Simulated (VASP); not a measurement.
# ZrGe2S in VASP: notebook

Aim: see how the results for ZrGe2S move with the level of theory and the settings. Levels: PBE, PBE+D2, PBE+D3. Tasks: relaxation of the atoms.

Everything below comes from runs of VASP 6.6.1. Logs are shortened: lines on timing, memory, paths and dates and some standing lists are left out, and cuts for length are marked.

### Step 1. The slab as given

The cell holds a slab with vacuum, 8 atoms: a = 3.626 Å, b = 3.626 Å, c = 23.019 Å, α = 90.00°, β = 90.00°, γ = 90.00°.

### Step 2. Relaxation of the atoms, PBE

Contents of INCAR:

```
SYSTEM = ZrGe2S
PREC = Accurate
ENCUT = 520
EDIFF = 1E-7
ISMEAR = -1
SIGMA = 0.05
LREAL = .FALSE.
LASPH = .TRUE.
NELM = 100
ALGO = Normal
ISIF = 2
LWAVE = .FALSE.
LCHARG = .FALSE.
LDIPOL = .TRUE.
IDIPOL = 3
DIPOL = 0.5 0.5 0.500
GGA = PE
IBRION = 2
NSW = 40
EDIFFG = -0.01
```

Contents of KPOINTS:

```
Automatic mesh
0
G
  5 5 1
  0 0 0
```

Contents of POSCAR:

```
ZrGe2S
1.0
    3.6260000000      0.0000000000      0.0000000000
    0.0000000000      3.6260000000      0.0000000000
    0.0000000000      0.0000000000     23.0190000000
Ge Zr S
4 2 2
Selective dynamics
Direct
    0.0000000000      0.0000000000      0.3258178027  F F F
    0.5000000000      0.5000000000      0.3258178027  F F F
    0.0000000000      0.0000000000      0.6741821973  T T T
    0.5000000000      0.5000000000      0.6741821973  T T T
    0.0000000000      0.5000000000      0.4219663756  F F F
    0.5000000000      0.0000000000      0.5780336244  T T T
    0.5000000000      0.0000000000      0.4574995439  F F F
    0.0000000000      0.5000000000      0.5425004561  T T T
```

Potentials or basis: VASP PAW PBE potentials, release 64 (Ge_d, Zr_sv, S).

Launch:

```
cat potpaw_PBE.64/Ge_d/POTCAR potpaw_PBE.64/Zr_sv/POTCAR potpaw_PBE.64/S/POTCAR > POTCAR
mpirun -np 1 vasp_std > vasp.out
```

OUTCAR:

```text
SYSTEM = ZrGe2S
   PREC = Accurate
   ENCUT = 520
   EDIFF = 1E-7
   ISMEAR = -1
   LREAL = .FALSE.
   LASPH = .TRUE.
   NELM = 100
   ISIF = 2
   GGA = PE
   IBRION = 2
   NSW = 40
   EDIFFG = -0.01

 ion  position               nearest neighbor table
   1  0.000  0.000  0.326-   2 2.56   2 2.56   2 2.56   2 2.56   5 2.86   5 2.86
   2  0.500  0.500  0.326-   1 2.56   1 2.56   1 2.56   1 2.56   5 2.86   5 2.86
   3  0.000  0.000  0.674-   4 2.56   4 2.56   4 2.56   4 2.56   6 2.86   6 2.86
   4  0.500  0.500  0.674-   3 2.56   3 2.56   3 2.56   3 2.56   6 2.86   6 2.86
   5  0.000  0.500  0.422-   7 2.69   7 2.69   7 2.69   7 2.69   8 2.77   1 2.86   2 2.86   2 2.86
                             1 2.86
   6  0.500  0.000  0.578-   8 2.69   8 2.69   8 2.69   8 2.69   7 2.77   3 2.86   3 2.86   4 2.86
                             4 2.86
   7  0.500  0.000  0.457-   5 2.69   5 2.69   5 2.69   5 2.69   6 2.77
   8  0.000  0.500  0.543-   6 2.69   6 2.69   6 2.69   6 2.69   5 2.77

  LATTYP: Found a simple tetragonal cell.
 ALAT       =     3.6260000000
 C/A-ratio  =     6.3483177055

  Lattice vectors:

 A1 = (   3.6260000000,   0.0000000000,   0.0000000000)
 A2 = (   0.0000000000,   3.6260000000,   0.0000000000)
 A3 = (   0.0000000000,   0.0000000000,  23.0190000000)

Analysis of symmetry for initial positions (statically):
=====================================================================
 Subroutine PRICEL returns:
 Original cell was already a primitive cell.

 Routine SETGRP: Setting up the symmetry group for a
 simple tetragonal supercell.

 Subroutine GETGRP returns: Found 16 space group operations
 (whereof  8 operations were pure point group operations)
 out of a pool of 16 trial point group operations.

The static configuration has the point symmetry D_2d.
 The point group associated with its full space group is D_4h.

Analysis of symmetry for dynamics (positions and initial velocities):
=====================================================================
 Subroutine PRICEL returns:
 Original cell was already a primitive cell.

 Routine SETGRP: Setting up the symmetry group for a
 simple tetragonal supercell.

 Subroutine GETGRP returns: Found 16 space group operations
 (whereof  8 operations were pure point group operations)
 out of a pool of 16 trial point group operations.

The dynamic configuration has the point symmetry D_2d.
 The point group associated with its full space group is D_4h.

Analysis of constrained symmetry for selective dynamics:
=====================================================================
 Subroutine PRICEL returns:
 Original cell was already a primitive cell.

 Routine SETGRP: Setting up the symmetry group for a
 simple tetragonal supercell.

 Subroutine GETGRP returns: Found  8 space group operations
 (whereof  4 operations were pure point group operations)
 out of a pool of 16 trial point group operations.

The constrained configuration has the point symmetry C_2v.
 The point group associated with its full space group is C_4v.

 Subroutine INISYM returns: Found  8 space group operations
 (whereof  4 operations are pure point group operations),
 and found     1 'primitive' translations

----------------------------------------------------------------------------------------

                                     Primitive cell

  volume of cell :     302.6510

  direct lattice vectors                    reciprocal lattice vectors
     3.626000000  0.000000000  0.000000000     0.275785990  0.000000000  0.000000000
     0.000000000  3.626000000  0.000000000     0.000000000  0.275785990  0.000000000
     0.000000000  0.000000000 23.019000000     0.000000000  0.000000000  0.043442374

  length of vectors
     3.626000000  3.626000000 23.019000000     0.275785990  0.275785990  0.043442374

  position of ions in fractional coordinates (direct lattice)
     0.000000000  0.000000000  0.325817803
     0.500000000  0.500000000  0.325817803
     0.000000000  0.000000000  0.674182197
     0.500000000  0.500000000  0.674182197
     0.000000000  0.500000000  0.421966376
     0.500000000  0.000000000  0.578033624
     0.500000000  0.000000000  0.457499544
     0.000000000  0.500000000  0.542500456

  ion indices of the primitive-cell ions
   primitive index   ion index
                 1           1
                 2           2
                 3           3
                 4           4
                 5           5
                 6           6
                 7           7
                 8           8

----------------------------------------------------------------------------------------

 KPOINTS: Automatic mesh

Automatic generation of k-mesh.
 Grid dimensions read from file:
 generate k-points for:    5    5    1

 Generating k-lattice:

  Cartesian coordinates                     Fractional coordinates (reciprocal lattice)
     0.055157198  0.000000000  0.000000000     0.200000000  0.000000000  0.000000000
     0.000000000  0.055157198  0.000000000     0.000000000  0.200000000  0.000000000
     0.000000000  0.000000000  0.043442374     0.000000000  0.000000000  1.000000000

  Length of vectors
     0.055157198  0.055157198  0.043442374

  Shift w.r.t. Gamma in fractional coordinates (k-lattice)
     0.000000000  0.000000000  0.000000000

 Subroutine IBZKPT returns following result:
 ===========================================

 Found      6 irreducible k-points:

 Following reciprocal coordinates:
            Coordinates               Weight
  0.000000  0.000000  0.000000      1.000000
  0.200000  0.000000  0.000000      4.000000
  0.400000  0.000000  0.000000      4.000000
  0.200000  0.200000  0.000000      4.000000
  0.400000  0.200000  0.000000      8.000000
  0.400000  0.400000  0.000000      4.000000
   k-points           NKPTS =      6   k-points in BZ     NKDIM =      6   number of bands    NBANDS=     55
   number of dos      NEDOS =    301   number of ions     NIONS =      8
   total plane-waves  NPLWV = 141120
   dimension x,y,z NGX =    28 NGY =   28 NGZ =  180
   dimension x,y,z NGXF=    56 NGYF=   56 NGZF=  360
   ions per type =               4   2   2
   NGX,Y,Z   is equivalent  to a cutoff of  12.84, 12.84, 13.00 a.u.
   NGXF,Y,Z  is equivalent  to a cutoff of  25.68, 25.68, 26.00 a.u.
 SYSTEM =  ZrGe2S
   PREC   = accura    normal or accurate (medium, high low for compatibility)
   ISTART =      0    job   : 0-new  1-cont  2-samecut
   ICHARG =      2    charge: 1-file 2-atom 10-const
   ISPIN  =      1    spin polarized calculation?
   LNONCOLLINEAR =      F non collinear calculations
   LSORBIT =      F    spin-orbit coupling
   LASPH  =      T    aspherical Exc in radial PAW
   ENCUT  =  520.0 eV  38.22 Ry    6.18 a.u.   6.74  6.74 42.80*2*pi/ulx,y,z
   NELM   =    100;   NELMIN=  2; NELMDL= -5     # of ELM steps
   EDIFF  = 0.1E-06   stopping-criterion for ELM
   LREAL  =      F    real-space projection
   EDIFFG = -.1E-01   stopping-criterion for IOM
   NSW    =     40    number of steps for IOM
   IBRION =      2    ionic relax: 0-MD 1-quasi-New 2-CG
   NFREE  =      1    steps in history (QN), initial steepest desc. (CG)
   ISIF   =      2    stress and relaxation
   ISYM   =      2    0-nonsym 1-usesym 2-fastsym
   POTIM  = 0.5000    time-step for ionic-motion
   TEBEG  =    0.0;   TEEND  =   0.0 temperature during run
   PSTRESS=    0.0 pullay stress
   NELECT =      92.0000    total number of electrons
   NUPDOWN=      -1.0000    fix difference up-down
   EMIN   =  10.00;   EMAX   =-10.00  energy-range for DOS
   EFERMI =   0.00;   METHOD = LEGACY
   ISMEAR =    -1;   SIGMA  =   0.05  broadening in eV -4-tet -1-fermi 0-gaus
   EFERMI_NEDOS =   21; number of points for ismear=-14 and -15
   IALGO  =     38    algorithm
   IMIX   =      4    mixing-type and parameters
     AMIX     =   0.40;   BMIX     =  1.00
     AMIX_MAG =   1.60;   BMIX_MAG =  1.00
  volume/ion in A,a.u.               =      37.83       255.30
  Fermi-wavevector in a.u.,A,eV,Ry     =   1.100754  2.080123 16.485613  1.211658
  Thomas-Fermi vector in A             =   2.237170
   LORBIT       =      0    0 simple, 1 ext, 2 COOP (PROOUT), +10 PAW based schemes
   GGA     = PE    functional components
   LHFCALC =     F    Hartree Fock is set to
   AEXX    =    0.0000 exact exchange contribution
   IVDW    =     0    specifies the selected vdW correction
   LEPSILON=     F    determine dielectric tensor
   LRPA    =     F    only Hartree local field effects (RPA)
 conjugate gradient relaxation of ions
 non-spin polarized calculation
  energy-cutoff  :      520.00
  volume of cell :      302.65
 maximum number of plane-waves:      8181
 NGX is ok and might be reduce to    28
   NGX = 13   NGY = 13   NGZ = 85

--------------------------------------- Ionic step        1  -------------------------------------------

 number of electron      92.0000064 magnetization

 Free energy of the ion-electron system (eV)
  ---------------------------------------------------
  ext. energy  EPLUGINS =         0.00000000
  ---------------------------------------------------
  free energy    TOTEN  =       -47.71999249 eV

  energy without entropy =      -47.66806018  energy(sigma->0) =      -47.69402634

------------------------ aborting loop because EDIFF is reached ----------------------------------------

  FORCE on cell =-STRESS in cart. coord.  units (eV):
  Direction    XX          YY          ZZ          XY          YZ          ZX
  --------------------------------------------------------------------------------------
  -------------------------------------------------------------------------------------
  Total        2.1293612      2.1293612      3.4330203      0.0000000      0.0000000      0.0000000
  in kB       11.2724380     11.2724380     18.1737647      0.0000000      0.0000000      0.0000000
  external PRESSURE =      13.5728803 kB  Pullay stress =       0.0000000 kB
[... 107 lines left out ...]
  FREE ENERGIE OF THE ION-ELECTRON SYSTEM (eV)
  ---------------------------------------------------
  free  energy   TOTEN  =       -47.8432117354 eV

  energy  without entropy=      -47.8026604123  energy(sigma->0) =      -47.82293607

 dipolmoment           0.000000      0.000000      0.014799 electrons x Angstroem

[... ionic steps 4 to 10 ...]

--------------------------------------- Ionic step       11  -------------------------------------------

 number of electron      92.0000071 magnetization

------------------------ aborting loop because EDIFF is reached ----------------------------------------
[... 39 lines left out ...]
 number of electron      92.0000071 magnetization

------------------------ aborting loop because EDIFF is reached ----------------------------------------

 vacuum level on the upper side and lower side of the slab       (xc-potential included)        -0.130        -0.054

  FORCE on cell =-STRESS in cart. coord.  units (eV):
  Direction    XX          YY          ZZ          XY          YZ          ZX
  --------------------------------------------------------------------------------------
  -------------------------------------------------------------------------------------
  Total        1.7041279      1.7041279      1.8421983      0.0000000      0.0000000      0.0000000
  in kB        9.0213332      9.0213332      9.7522518      0.0000000      0.0000000      0.0000000
  external PRESSURE =       9.2649727 kB  Pullay stress =       0.0000000 kB
[... 29 lines left out ...]
--------------------------------------- Ionic step       13  -------------------------------------------

 number of electron      92.0000071 magnetization

 dipolmoment           0.000000      0.000000     -0.006363 electrons x Angstroem

 Free energy of the ion-electron system (eV)
  ---------------------------------------------------
  ext. energy  EPLUGINS =         0.00000000
  ---------------------------------------------------
  free energy    TOTEN  =       -47.85511962 eV

  energy without entropy =      -47.81173581  energy(sigma->0) =      -47.83342772

 E-fermi :   1.1847     XC(G=0):  -6.0469

 val. band max:        1.1582136923   @ k =   0.0000   0.0000   0.0000
 cond. band min:       1.2412017255   @ k =   0.4000   0.2000   0.0000
 fundamental gap:      0.0829880333
 Fermi energy:         1.1847260326

 k-point     1 :       0.0000    0.0000    0.0000
  band No.  band energies     occupation
      1     -48.1091      2.00000
      2     -47.9200      2.00000
      3     -26.1882      2.00000
      4     -26.0715      2.00000
      5     -26.0715      2.00000
      6     -26.0141      2.00000
[... 337 lines left out ...]
     54       4.9003      0.00000
     55       5.6726      0.00000

------------------------ aborting loop because EDIFF is reached ----------------------------------------

 vacuum level on the upper side and lower side of the slab       (xc-potential included)        -0.055         0.030

  FORCE on cell =-STRESS in cart. coord.  units (eV):
  Direction    XX          YY          ZZ          XY          YZ          ZX
  --------------------------------------------------------------------------------------
  -------------------------------------------------------------------------------------
  Total        1.6917658      1.6917658      1.8697933      0.0000000      0.0000000      0.0000000
  in kB        8.9558905      8.9558905      9.8983347      0.0000000      0.0000000      0.0000000
  external PRESSURE =       9.2700386 kB  Pullay stress =       0.0000000 kB
[... 23 lines left out ...]
  FREE ENERGIE OF THE ION-ELECTRON SYSTEM (eV)
  ---------------------------------------------------
  free  energy   TOTEN  =       -47.8551196194 eV

  energy  without entropy=      -47.8117358141  energy(sigma->0) =      -47.83342772

 reached required accuracy - stopping structural energy minimisation

 vacuum level on the upper side and lower side of the slab         6.251         6.338
```

It took 12 min on 1 thread of Intel Xeon 6975P-C (Granite Rapids), shared host; peak memory 0.45 GiB.

Results:

```yaml
Free_energy: -47.8551 eV
Energy_gained_by_relaxing: 16.9 meV/atom
Ionic_steps: 13
Band_gap_on_the_k_mesh: none (metal or under the smearing width)
```

Step by step:
| step | energy change (eV) | largest force (eV/Å) | pressure (GPa) |
| --- | --- | --- | --- |
| 1 | 0.0000 | 1.3651 | 1.36 |
| 2 | -0.0896 | 1.3230 | 1.26 |
| 3 | -0.1232 | 1.2643 | 1.24 |
| 4 | -0.1237 | 1.2702 | 1.23 |
| 5 | -0.1289 | 1.2359 | 1.19 |
| 6 | -0.1317 | 1.1917 | 1.14 |
| 7 | -0.1320 | 1.1744 | 1.12 |
| 8 | -0.1326 | 1.1810 | 1.10 |
| 9 | -0.1341 | 1.2007 | 1.04 |
| 10 | -0.1350 | 1.2385 | 0.91 |
| 11 | -0.1351 | 1.2327 | 0.93 |
| 12 | -0.1350 | 1.2332 | 0.93 |
| 13 | -0.1351 | 1.2330 | 0.93 |

Final structure:
```
CELL_PARAMETERS angstrom
3.62600 0.00000 0.00000
0.00000 3.62600 0.00000
0.00000 0.00000 23.01900
ATOMIC_POSITIONS crystal
Ge 0.00000 0.00000 0.32582
Ge 0.50000 0.50000 0.32582
Ge 0.00000 0.00000 0.67922
Ge 0.50000 0.50000 0.67922
Zr 0.00000 0.50000 0.42197
Zr 0.50000 0.00000 0.57352
S 0.50000 0.00000 0.45750
S 0.00000 0.50000 0.54206
```

Caveat: without dispersion, layers of such crystals drift apart on relaxing, which shifts levels and gaps; volumes and pressures include the vacuum.

### Step 3. Relaxation of the atoms, PBE+D2

Changes to INCAR since step 2:

```diff
@@ -17,2 +17,3 @@
 GGA = PE
+IVDW = 1
 IBRION = 2
```

KPOINTS is that of step 2.

POSCAR is that of step 2.

Potentials or basis: VASP PAW PBE potentials, release 64 (Ge_d, Zr_sv, S).

Launch:

```
cat potpaw_PBE.64/Ge_d/POTCAR potpaw_PBE.64/Zr_sv/POTCAR potpaw_PBE.64/S/POTCAR > POTCAR
mpirun -np 1 vasp_std > vasp.out
```

Wall time 11 min (1 thread of Intel Xeon 6975P-C (Granite Rapids), shared host); peak memory 0.45 GiB.

Results (log left out):

| Quantity | Value |
| --- | --- |
| Free energy | -50.1389 eV |
| Energy gained by relaxing | 21.5 meV/atom |
| Ionic steps | 12 |
| Band gap on the k mesh | none (metal or under the smearing width) |
| Dispersion energy per atom | -0.286 eV |

Step by step:
```
step  energy change (eV)  largest force (eV/Å)  pressure (GPa)
   1              0.0000                1.5614            0.38
   2             -0.1135                1.5260            0.30
   3             -0.1634                1.4716            0.36
   4             -0.1643                1.4769            0.34
   5             -0.1692                1.4419            0.30
   6             -0.1713                1.4030            0.26
   7             -0.1715                1.3907            0.25
   8             -0.1716                1.3935            0.24
   9             -0.1720                1.4020            0.21
  10             -0.1722                1.4184            0.15
  11             -0.1722                1.4141            0.16
  12             -0.1723                1.4174            0.15
```

Final structure:
```cif
data_structure
_symmetry_space_group_name_H-M 'P 1'
_symmetry_Int_Tables_number 1
_cell_length_a 3.6260
_cell_length_b 3.6260
_cell_length_c 23.0190
_cell_angle_alpha 90.000
_cell_angle_beta 90.000
_cell_angle_gamma 90.000
_cell_volume 302.65
loop_
_atom_site_label
_atom_site_type_symbol
_atom_site_fract_x
_atom_site_fract_y
_atom_site_fract_z
_atom_site_occupancy
Ge1 Ge 0.00000 0.00000 0.32582 1
Ge2 Ge 0.50000 0.50000 0.32582 1
Ge3 Ge 0.00000 0.00000 0.67826 1
Ge4 Ge 0.50000 0.50000 0.67826 1
Zr1 Zr 0.00000 0.50000 0.42197 1
Zr2 Zr 0.50000 0.00000 0.57146 1
S1 S 0.50000 0.00000 0.45750 1
S2 S 0.00000 0.50000 0.54161 1
```

Levels at points of the mesh, in eV from the Fermi level:
```tsv
k point	band 44	band 45	band 46	band 47	band 48	band 49
(0.00, 0.00, 0.00)	-1.40	-1.40	-1.23	-0.62	-0.04	1.34
```

Caveat: atom-pairwise D2, TS and ULG terms overbind metals.

(Continued in part 2 of 2.)
